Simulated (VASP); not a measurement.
## MnCl2 (Scacchite): single point with r2SCAN

MnCl2 (Scacchite):

```xyz
6
Lattice="0.0000 2.1281 11.6467 -3.6860 0.0000 0.0000 0.0000 -2.1281 5.8233" Properties=species:S:1:pos:R:3 pbc="T T T"
Mn    0.0000    0.0000    0.0000
Mn   -1.8430    1.0641    5.8233
Cl    0.0000    0.0000   13.1025
Cl   -1.8430   -1.0641    7.2792
Cl    0.0000    0.0000    4.3675
Cl   -1.8430    1.0641   10.1908
```

```
Program             : VASP 6.6.1
Task                : single point
Functional          : r2SCAN
Potentials or basis : VASP PAW PBE potentials, release 64 (Mn_pv, Cl)
Cutoff              : 520 eV
k mesh              : 4 × 6 × 7
Occupations         : fermi-dirac, width 0.05 eV
Spin                : no spin polarisation
```

```
Pressure               : -12.1 GPa
Largest force          : 1.720 eV/Å
Band gap on the k mesh : none (metal or under the smearing width)
```

Forces on the atoms (eV/Å):
```
Mn   0.000  0.000  0.000
Mn   0.000  0.000  0.000
Cl   0.000  0.000 -1.720
Cl   0.000  0.000 -1.720
Cl   0.000  0.000  1.720
Cl   0.000  0.000  1.720
```

Stress tensor (GPa, compression positive):
```
-12.93   0.00   0.00
  0.00 -12.88   0.00
  0.00   0.00 -10.53
```

Levels at points of the mesh, in eV from the Fermi level:
```tsv
k point	band 25	band 26	band 27	band 28	band 29	band 30
(0.00, 0.00, 0.00)	-0.43	-0.18	-0.05	0.02	1.47	1.47
(0.50, 0.00, 0.00)	-0.19	-0.19	-0.05	-0.05	1.46	1.46
(0.00, 0.50, 0.00)	-0.12	-0.12	-0.02	-0.02	1.31	1.31
(0.50, 0.50, 0.00)	-0.06	-0.06	0.02	0.02	1.48	1.48
```

It took 40 min on 1 thread of Intel(R) Xeon(R) Platinum 8259CL CPU @ 2.50GHz (Skylake/Cascade Lake), on a shared host, peak memory 0.52 GiB.

Caveat: the PAW data sets were made with another functional, which shifts forces and pressure a little; the cell's inner coordinates are idealised or old, which leaves forces on the atoms; the run has no spin polarisation; semilocal functionals often make such compounds metallic where correlation or magnetic order opens a gap, which also shifts bond lengths. Spin polarisation is off, so any magnetic state and its effect on volume and gap are missing.
